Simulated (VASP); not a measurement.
# Sr3Si8 (a cell with a defect) in VASP: notebook, part 2 of 2

VASP 6.6.1. Earlier steps stand in the parts before.

### Step 3. Single point, PBE

The input, INCAR:

```
SYSTEM = Sr3Si8
PREC     = Accurate       ! precision mode
ENCUT    = 520            ! plane-wave cutoff, eV
EDIFF    = 1E-6           ! SCF threshold, eV
ISMEAR   = 0              ! smearing method
SIGMA    = 0.1            ! smearing width, eV
LREAL    = .FALSE.        ! projectors in reciprocal space
LASPH    = .TRUE.         ! aspherical terms in the spheres
NELM     = 60             ! most SCF steps
ALGO     = Normal         ! electronic algorithm
ISIF     = 2              ! what is computed and relaxed
LWAVE    = .FALSE.        ! write WAVECAR
LCHARG   = .FALSE.        ! write CHGCAR
GGA      = PE             ! functional
NBANDS   = 42             ! bands
```

The input, KPOINTS:

```
regular mesh
0
G
  2 2 2
  0 0 0
```

The input, POSCAR:

```
Sr3Si8
1.0
    6.5825150000      0.0000000000      0.0000000000
    0.0000000000      6.5825150000      0.0000000000
    0.0000000000      0.0000000000      6.5825150000
Si Sr
8 3
Direct
    0.0951870220      0.0974261358      0.0878161311
    0.1759482508      0.8381524387      0.3375436288
    0.4127325194      0.9204481874      0.5870623918
    0.3356955510      0.1782294457      0.8321854185
    0.5854684722      0.4194134005      0.9140158435
    0.6497916070      0.6594219687      0.6483774059
    0.9253552783      0.5773279666      0.4276239401
    0.8238895012      0.3156735685      0.1800915000
    0.3797414818      0.3803576596      0.3650358564
    0.8771811382      0.1213990397      0.6248049568
   -0.0018515719      0.6736841466      0.9452848949
```

Potentials or basis: VASP PAW PBE potentials, release 64 (Si, Sr_sv).

Launch:

```
$ cat potpaw_PBE.64/Si/POTCAR potpaw_PBE.64/Sr_sv/POTCAR > POTCAR
$ mpirun -np 1 vasp_std > vasp.out
```

OUTCAR:

```text
SYSTEM = Sr3Si8
   PREC = Accurate
   ENCUT = 520
   EDIFF = 1E-6
   ISMEAR = 0
   LREAL = .FALSE.
   LASPH = .TRUE.
   NELM = 60
   ISIF = 2
   GGA = PE

 ion  position               nearest neighbor table
   1  0.095  0.097  0.088-   4 2.37   8 2.37   2 2.43  11 3.01   9 3.21  10 3.37  10 3.82  11 3.96

   2  0.176  0.838  0.338-   3 2.33   1 2.43   7 2.45  11 3.03   9 3.30  10 3.30   9 3.82
   3  0.413  0.920  0.587-   2 2.33   6 2.36   4 2.40  10 3.34   9 3.37  10 3.77   9 3.85  11 3.96

   4  0.336  0.178  0.832-   5 2.35   1 2.37   3 2.40  10 3.33   9 3.36   9 3.76  10 3.84  11 4.02
                            11 4.06
   5  0.585  0.419  0.914-   4 2.35   6 2.39   8 2.45  11 3.20   9 3.27  10 3.34   9 3.87
   6  0.650  0.659  0.648-   3 2.36   7 2.39   5 2.39  11 3.01   9 3.16  10 3.39  10 3.85
   7  0.925  0.577  0.428-   6 2.39   2 2.45   8 2.46  11 3.27  10 3.29   9 3.29  11 3.50  10 3.82
                             9 3.84
   8  0.824  0.316  0.180-   1 2.37   5 2.45   7 2.46  11 3.04   9 3.20  10 3.21   9 3.88  10 3.89

   9  0.380  0.380  0.365-   6 3.16   8 3.20   1 3.21   5 3.27   7 3.29   2 3.30   4 3.36   3 3.37
                             4 3.76   2 3.82   7 3.84   3 3.85   5 3.87   8 3.88  10 4.07  10 4.10
  10  0.877  0.121  0.625-   8 3.21   7 3.29   2 3.30   4 3.33   3 3.34   5 3.34   1 3.37   6 3.39
                            11 3.71   3 3.77   1 3.82   7 3.82   4 3.84   6 3.85   8 3.89   9 4.07
  11  0.998  0.674  0.945-   1 3.01   6 3.01   2 3.03   8 3.04   5 3.20   7 3.27   7 3.50  10 3.71
                             3 3.96   1 3.96   4 4.02   4 4.06   9 4.20  10 4.28   9 4.96

  LATTYP: Found a simple cubic cell.
 ALAT       =     6.5825150000

  Lattice vectors:

 A1 = (   6.5825150000,   0.0000000000,   0.0000000000)
 A2 = (   0.0000000000,   6.5825150000,   0.0000000000)
 A3 = (   0.0000000000,   0.0000000000,   6.5825150000)

Analysis of symmetry for initial positions (statically):
=====================================================================
 Subroutine PRICEL returns:
 Original cell was already a primitive cell.

 Routine SETGRP: Setting up the symmetry group for a
 simple cubic supercell.

 Subroutine GETGRP returns: Found  1 space group operations
 (whereof  1 operations were pure point group operations)
 out of a pool of 48 trial point group operations.

The static configuration has the point symmetry C_1 .

Analysis of symmetry for dynamics (positions and initial velocities):
=====================================================================
 Subroutine PRICEL returns:
 Original cell was already a primitive cell.

 Routine SETGRP: Setting up the symmetry group for a
 simple cubic supercell.

 Subroutine GETGRP returns: Found  1 space group operations
 (whereof  1 operations were pure point group operations)
 out of a pool of 48 trial point group operations.

The dynamic configuration has the point symmetry C_1 .

 Subroutine INISYM returns: Found  1 space group operations
 (whereof  1 operations are pure point group operations),
 and found     1 'primitive' translations

----------------------------------------------------------------------------------------

                                     Primitive cell

  volume of cell :     285.2171

[... 73 lines left out ...]
   total plane-waves  NPLWV = 125000
   dimension x,y,z NGX =    50 NGY =   50 NGZ =   50
   dimension x,y,z NGXF=   100 NGYF=  100 NGZF=  100
   ions per type =               8   3
   NGX,Y,Z   is equivalent  to a cutoff of  12.63, 12.63, 12.63 a.u.
   NGXF,Y,Z  is equivalent  to a cutoff of  25.26, 25.26, 25.26 a.u.
 SYSTEM =  Sr3Si8
   PREC   = accura    normal or accurate (medium, high low for compatibility)
   ISTART =      0    job   : 0-new  1-cont  2-samecut
   ICHARG =      2    charge: 1-file 2-atom 10-const
   ISPIN  =      1    spin polarized calculation?
   LNONCOLLINEAR =      F non collinear calculations
   LSORBIT =      F    spin-orbit coupling
   LASPH  =      T    aspherical Exc in radial PAW
   ENCUT  =  520.0 eV  38.22 Ry    6.18 a.u.  12.24 12.24 12.24*2*pi/ulx,y,z
   NELM   =     60;   NELMIN=  2; NELMDL= -5     # of ELM steps
   EDIFF  = 0.1E-05   stopping-criterion for ELM
   LREAL  =      F    real-space projection
   EDIFFG = 0.1E-04   stopping-criterion for IOM
   NSW    =      0    number of steps for IOM
   IBRION =     -1    ionic relax: 0-MD 1-quasi-New 2-CG
   NFREE  =      0    steps in history (QN), initial steepest desc. (CG)
   ISIF   =      2    stress and relaxation
   ISYM   =      2    0-nonsym 1-usesym 2-fastsym
   POTIM  = 0.5000    time-step for ionic-motion
   TEBEG  =    0.0;   TEEND  =   0.0 temperature during run
   PSTRESS=    0.0 pullay stress
   NELECT =      62.0000    total number of electrons
   NUPDOWN=      -1.0000    fix difference up-down
   EMIN   =  10.00;   EMAX   =-10.00  energy-range for DOS
   EFERMI =   0.00;   METHOD = LEGACY
   ISMEAR =     0;   SIGMA  =   0.10  broadening in eV -4-tet -1-fermi 0-gaus
   EFERMI_NEDOS =   21; number of points for ismear=-14 and -15
   IALGO  =     38    algorithm
   IMIX   =      4    mixing-type and parameters
     AMIX     =   0.40;   BMIX     =  1.00
     AMIX_MAG =   1.60;   BMIX_MAG =  1.00
  volume/ion in A,a.u.               =      25.93       174.98
  Fermi-wavevector in a.u.,A,eV,Ry     =   0.984344  1.860140 13.183134  0.968933
  Thomas-Fermi vector in A             =   2.115570
   LORBIT       =      0    0 simple, 1 ext, 2 COOP (PROOUT), +10 PAW based schemes
   GGA     = PE    functional components
   LHFCALC =     F    Hartree Fock is set to
   AEXX    =    0.0000 exact exchange contribution
   IVDW    =     0    specifies the selected vdW correction
   LEPSILON=     F    determine dielectric tensor
   LRPA    =     F    only Hartree local field effects (RPA)
 non-spin polarized calculation
 Gauss-broadening in eV      SIGMA  =   0.10
  energy-cutoff  :      520.00
  volume of cell :      285.22
 maximum number of plane-waves:      7692
 NGX is ok and might be reduce to    50
   NGX = 25   NGY = 25   NGZ = 25

 number of electron      62.0000000 magnetization

 Free energy of the ion-electron system (eV)
  ---------------------------------------------------
  ext. energy  EPLUGINS =         0.00000000
  ---------------------------------------------------
  free energy    TOTEN  =       -49.16884201 eV

  energy without entropy =      -49.13606750  energy(sigma->0) =      -49.15245476

 E-fermi :   4.0249     XC(G=0):  -8.8305

 val. band max:        3.9941459521   @ k =   0.0000   0.5000   0.5000
 cond. band min:       4.0382103003   @ k =   0.5000   0.5000   0.0000
 fundamental gap:      0.0440643482
 Fermi energy:         4.0249260776

 k-point     1 :       0.0000    0.0000    0.0000
  band No.  band energies     occupation
      1     -31.4124      2.00000
      2     -31.2725      2.00000
      3     -31.2480      2.00000
      4     -13.5655      2.00000
      5     -13.4936      2.00000
      6     -13.4451      2.00000
[... 349 lines left out ...]
     41       7.3923      0.00000
     42       7.7839      0.00000

------------------------ aborting loop because EDIFF is reached ----------------------------------------

  FORCE on cell =-STRESS in cart. coord.  units (eV):
  Direction    XX          YY          ZZ          XY          YZ          ZX
  --------------------------------------------------------------------------------------
  -------------------------------------------------------------------------------------
  Total        0.1368985     -0.0747161     -0.9033829      0.5572713     -0.8821647      1.7126980
  in kB        0.7690130     -0.4197102     -5.0746591      3.1304134     -4.9554682      9.6209021
  external PRESSURE =      -1.5751187 kB  Pullay stress =       0.0000000 kB

 VOLUME and BASIS-vectors are now :
 -----------------------------------------------------------------------------
  energy-cutoff  :      520.00
  volume of cell :      285.22
      direct lattice vectors                 reciprocal lattice vectors
     6.582515000  0.000000000  0.000000000     0.151917618  0.000000000  0.000000000
     0.000000000  6.582515000  0.000000000     0.000000000  0.151917618  0.000000000
     0.000000000  0.000000000  6.582515000     0.000000000  0.000000000  0.151917618

 POSITION                                       TOTAL-FORCE (eV/Angst)
 -----------------------------------------------------------------------------------
      0.62657      0.64131      0.57805        -0.186742     -0.030563     -0.030736
      1.15818      5.51715      2.22189        -0.066553      0.052113      0.040511
      2.71682      6.05886      3.86435        -0.114994      0.022883      0.120199
      2.20972      1.17320      5.47787        -0.106520      0.101712      0.074681
      3.85386      2.76079      6.01652        -0.015765      0.108892      0.066263
      4.27726      4.34066      4.26795        -0.055766      0.082723      0.087631
      6.09116      3.80027      2.81484        -0.100824      0.119776     -0.000347
      5.42326      2.07793      1.18546        -0.096334      0.026065      0.053159
      2.49965      2.50371      2.40285        -0.073235     -0.009039      0.019055
      5.77406      0.79911      4.11279        -0.070636      0.013589      0.057755
      6.57033      4.43454      6.22235         0.887369     -0.488150     -0.488170
 -----------------------------------------------------------------------------------
    total drift:                                0.000125     -0.000152      0.000065

  FREE ENERGIE OF THE ION-ELECTRON SYSTEM (eV)
  ---------------------------------------------------
  free  energy   TOTEN  =       -49.1688420102 eV

  energy  without entropy=      -49.1360675003  energy(sigma->0) =      -49.15245476
```

Run time: 74 s. Hardware: 1 thread of AMD EPYC 9R45 (Zen 5), shared host; peak memory 0.34 GiB.

What came out:

```yaml
Free_energy: -49.1688 eV
Pressure: -0.2 GPa
Largest_force: 1.124 eV/Å
Band_gap_on_the_k_mesh: none (metal or under the smearing width)
```

Forces on the atoms (eV/Å):
```
Si  -0.187 -0.031 -0.031
Si  -0.067  0.052  0.041
Si  -0.115  0.023  0.120
Si  -0.107  0.102  0.075
Si  -0.016  0.109  0.066
Si  -0.056  0.083  0.088
Si  -0.101  0.120  0.000
Si  -0.096  0.026  0.053
Sr  -0.073 -0.009  0.019
Sr  -0.071  0.014  0.058
Sr   0.887 -0.488 -0.488
```

Caveat: the k mesh is coarse (spacing up to 0.48 Å⁻¹), so the values aren't converged.

### Step 4. Single point, PBE

The input, INCAR:

```
SYSTEM = Sr3Si8
PREC = Accurate
ENCUT = 520
EDIFF = 1E-7
ISMEAR = 0
SIGMA = 0.1
LREAL = .FALSE.
LASPH = .TRUE.
NELM = 100
ALGO = Normal
ISIF = 2
LWAVE = .FALSE.
LCHARG = .FALSE.
GGA = PE
NBANDS = 42
```

KPOINTS is that of step 3.

The input, POSCAR:

```
Sr3Si8
1.0
    6.5825150000      0.0000000000      0.0000000000
    0.0000000000      6.5825150000      0.0000000000
    0.0000000000      0.0000000000      6.5825150000
Si Sr
8 3
Direct
    0.1078283908      0.1094232220      0.0971429613
    0.1743215169      0.8380705551      0.3378052310
    0.4144683301      0.9209394889      0.5798347592
    0.3373005607      0.1706461740      0.8293068835
    0.5774133443      0.4126889191      0.9123886539
    0.6441351064      0.6532483405      0.6409249352
    0.9277707685      0.5726501193      0.4364927387
    0.8240643584      0.3137873594      0.1776091661
    0.3759297168      0.3859769404      0.3644093481
    0.8758495803      0.1259008145      0.6246136925
   -0.1240797780      0.7396578663      1.0107288779
```

Launch:

```
$ cat potpaw_PBE.64/Si/POTCAR potpaw_PBE.64/Sr_sv/POTCAR > POTCAR
$ mpirun -np 1 vasp_std > vasp.out
```

It took 83 s on 1 thread of AMD EPYC 9R45 (Zen 5), shared host; peak memory 0.34 GiB.

Results (log left out):

```yaml
Free_energy: -48.3496 eV
Pressure: 1.2 GPa
Largest_force: 0.094 eV/Å
Band_gap_on_the_k_mesh: none (metal or under the smearing width)
```

Forces in eV/Å, atoms in the order of the input:
```
Si  -0.006  0.004  0.021
Si  -0.006 -0.027 -0.026
Si  -0.008 -0.007  0.021
Si   0.008 -0.021  0.007
Si   0.006  0.026  0.026
Si   0.006 -0.021 -0.004
Si   0.023  0.068  0.061
Si  -0.023 -0.061 -0.068
Sr   0.000  0.026 -0.025
Sr   0.000  0.009 -0.010
Sr   0.000  0.004 -0.003
```

Stress tensor (GPa, compression positive):
```
 1.15  1.38  1.38
 1.38  1.21 -0.32
 1.38 -0.32  1.21
```

Levels at points of the mesh, in eV from the Fermi level:
| k point | band 29 | band 30 | band 31 | band 32 | band 33 | band 34 |
| --- | --- | --- | --- | --- | --- | --- |
| (0.00, 0.00, 0.00) | -0.79 | -0.18 | -0.16 | -0.06 | 1.27 | 1.27 |
| (0.50, 0.00, 0.00) | -0.74 | -0.74 | -0.29 | 0.37 | 1.24 | 1.39 |
| (0.00, 0.50, 0.00) | -1.17 | -1.02 | 0.09 | 0.44 | 0.91 | 1.25 |
| (0.00, 0.00, 0.50) | -1.17 | -1.02 | 0.09 | 0.44 | 0.91 | 1.25 |
| (0.50, 0.50, 0.00) | -0.76 | -0.69 | -0.05 | 0.02 | 1.04 | 1.18 |
| (0.00, 0.50, 0.50) | -0.94 | -0.91 | -0.05 | 0.27 | 1.04 | 1.39 |
| (0.50, 0.00, 0.50) | -0.76 | -0.68 | -0.05 | 0.02 | 1.04 | 1.19 |
| (0.50, 0.50, 0.50) | -0.83 | -0.83 | -0.53 | -0.27 | 1.36 | 1.43 |

Caveat: the k mesh is coarse (spacing up to 0.48 Å⁻¹), so the values aren't converged.

### Step 5. Single point, PBE

The input, INCAR:

```
PREC = Accurate ; ENCUT = 520
EDIFF = 1E-7 ; ISMEAR = 0
SIGMA = 0.1 ; LREAL = F
LASPH = T ; NELM = 80
ALGO = Fast ; ISIF = 2
LWAVE = F ; LCHARG = F
GGA = PE ; NBANDS = 42
```

The input, KPOINTS:

```
regular mesh
0
Gamma
  2 2 2
```

The input, POSCAR:

```
Sr3Si8
1.0
    6.5825150000      0.0000000000      0.0000000000
    0.0000000000      6.5825150000      0.0000000000
    0.0000000000      0.0000000000      6.5825150000
Si Sr
8 3
Direct
    0.1021108193      0.1019544961      0.0909333287
    0.1662844673      0.8364204259      0.3310564427
    0.4161328915      0.9181083522      0.5721790228
    0.3390796679      0.1633620280      0.8298375317
    0.5758270205      0.4129012999      0.9122665121
    0.6567372805      0.6625552695      0.6529425303
    0.9279614251      0.5702264256      0.4346265827
    0.8264988382      0.3226959604      0.1729841861
    0.3720918220      0.3853246062      0.3699944474
    0.8745763587      0.1257135001      0.6290916162
   -0.2464362026      0.8051826695      1.0767601745
```

Launch:

```
$ cat potpaw_PBE.64/Si/POTCAR potpaw_PBE.64/Sr_sv/POTCAR > POTCAR
$ mpirun -np 1 vasp_std > vasp.out
```

Wall time 2.6 min (1 thread of AMD EPYC 9R45 (Zen 5), shared host); peak memory 0.35 GiB.

Results (log left out):

```yaml
Free_energy: -49.1701 eV
Pressure: -0.2 GPa
Largest_force: 1.123 eV/Å
Band_gap_on_the_k_mesh: none (metal or under the smearing width)
```

Forces in eV/Å, atoms in the order of the input:
```
Si   0.055 -0.088 -0.083
Si   0.015 -0.067 -0.109
Si   0.107 -0.074 -0.102
Si   0.115 -0.121 -0.023
Si   0.067 -0.041 -0.052
Si   0.186  0.031  0.031
Si   0.096 -0.052 -0.026
Si   0.100  0.001 -0.119
Sr   0.074 -0.019  0.009
Sr   0.071 -0.059 -0.015
Sr  -0.886  0.487  0.488
```

Stress tensor (GPa, compression positive):
```
 0.08  0.96  0.31
 0.96 -0.51 -0.50
 0.31 -0.50 -0.04
```

Levels at points of the mesh, in eV from the Fermi level:
| k point | band 28 | band 29 | band 30 | band 31 | band 32 | band 33 | band 34 | band 35 |
| --- | --- | --- | --- | --- | --- | --- | --- | --- |
| (0.00, 0.00, 0.00) | -1.31 | -0.87 | -0.21 | -0.13 | -0.06 | 1.13 | 1.28 | 1.52 |
| (0.50, 0.00, 0.00) | -1.42 | -0.98 | -0.82 | -0.11 | 0.46 | 1.17 | 1.29 | 2.24 |
| (0.00, 0.50, 0.00) | -1.27 | -1.19 | -0.98 | 0.04 | 0.54 | 1.03 | 1.38 | 2.33 |
| (0.00, 0.00, 0.50) | -1.39 | -1.30 | -1.13 | 0.15 | 0.43 | 0.94 | 1.30 | 2.31 |
| (0.50, 0.50, 0.00) | -1.04 | -0.92 | -0.69 | -0.09 | 0.15 | 1.00 | 1.17 | 1.62 |
| (0.00, 0.50, 0.50) | -1.10 | -0.96 | -0.75 | -0.03 | 0.20 | 1.05 | 1.32 | 1.65 |
| (0.50, 0.00, 0.50) | -1.04 | -0.79 | -0.66 | -0.21 | 0.01 | 1.07 | 1.39 | 1.52 |
| (0.50, 0.50, 0.50) | -1.57 | -0.96 | -0.80 | -0.64 | -0.56 | 1.40 | 1.56 | 1.68 |

Caveat: the k mesh is coarse (spacing up to 0.48 Å⁻¹), so the values aren't converged.

### Step 6. Single point, PBE

The input, INCAR:

```
  ALGO = Fast
  EDIFF = 1E-7
  ENCUT = 520
  GGA = PE
  ISIF = 2
  ISMEAR = 0
  LASPH = T
  LCHARG = T
  LELF = T
  LREAL = F
  LVHAR = T
  LWAVE = F
  NBANDS = 42
  NELM = 60
  PREC = Accurate
  SIGMA = 0.1
```

The input, KPOINTS:

```
k-points
0
Gamma
  2 2 2
```

The input, POSCAR:

```
Sr3Si8
1.0
    6.5825150000      0.0000000000      0.0000000000
    0.0000000000      6.5825150000      0.0000000000
    0.0000000000      0.0000000000      6.5825150000
Si Sr
8 3
Direct
    0.0814485041      0.0773240927      0.0811985996
    0.1707005605      0.8294215813      0.3291345329
    0.4196784967      0.9179116189      0.5822466033
    0.3313918768      0.1710502749      0.8312752800
    0.5793496863      0.4189690415      0.9204024602
    0.6728466247      0.6689001088      0.6703949782
    0.9207170815      0.5794264046      0.4224939860
    0.8323803288      0.3304062353      0.1694224776
    0.3690417720      0.3812004986      0.3758086385
    0.8831592484      0.1241826262      0.6329229785
   -0.3739872982      0.8671077848      1.1187872720
```

Potentials or basis: VASP PAW PBE potentials, release 64 (Si, Sr_sv).

Launch:

```
$ cat potpaw_PBE.64/Si/POTCAR potpaw_PBE.64/Sr_sv/POTCAR > POTCAR
$ mpirun -np 1 vasp_std > vasp.out
```

It took 2.5 min on 1 thread of AMD EPYC 9R45 (Zen 5), shared host; peak memory 0.35 GiB.

Results (log left out):

```
Free energy            : -49.9054 eV
Pressure               : -1.5 GPa
Largest force          : 0.005 eV/Å
Band gap on the k mesh : none (metal or under the smearing width)
```

Forces in eV/Å, atoms in the order of the input:
```
Si   0.003  0.003  0.001
Si  -0.002  0.003  0.002
Si  -0.002 -0.003  0.001
Si   0.001 -0.004  0.001
Si   0.002 -0.004 -0.002
Si  -0.002 -0.004  0.000
Si  -0.002  0.005 -0.001
Si   0.002  0.003 -0.002
Sr   0.000  0.000  0.000
Sr   0.000  0.000 -0.001
Sr   0.000  0.000  0.000
```

Stress tensor (GPa, compression positive):
```
-1.46  0.34 -0.34
 0.34 -1.45 -0.34
-0.34 -0.34 -1.46
```

Levels at points of the mesh, in eV from the Fermi level:
| k point | band 30 | band 31 | band 32 | band 33 | band 34 | band 35 |
| --- | --- | --- | --- | --- | --- | --- |
| (0.00, 0.00, 0.00) | -0.29 | -0.13 | -0.13 | 1.07 | 1.43 | 1.43 |
| (0.50, 0.00, 0.00) | -1.02 | 0.20 | 0.43 | 1.20 | 1.30 | 2.45 |
| (0.00, 0.50, 0.00) | -1.02 | 0.20 | 0.43 | 1.19 | 1.30 | 2.45 |
| (0.00, 0.00, 0.50) | -1.02 | 0.20 | 0.43 | 1.20 | 1.30 | 2.45 |
| (0.50, 0.50, 0.00) | -0.70 | -0.03 | -0.03 | 1.22 | 1.24 | 1.63 |
| (0.00, 0.50, 0.50) | -0.70 | -0.03 | -0.03 | 1.22 | 1.24 | 1.63 |
| (0.50, 0.00, 0.50) | -0.70 | -0.03 | -0.03 | 1.22 | 1.24 | 1.63 |
| (0.50, 0.50, 0.50) | -0.77 | -0.77 | -0.70 | 1.49 | 1.49 | 1.88 |

Caveat: the k mesh is coarse (spacing up to 0.48 Å⁻¹), so the values aren't converged.
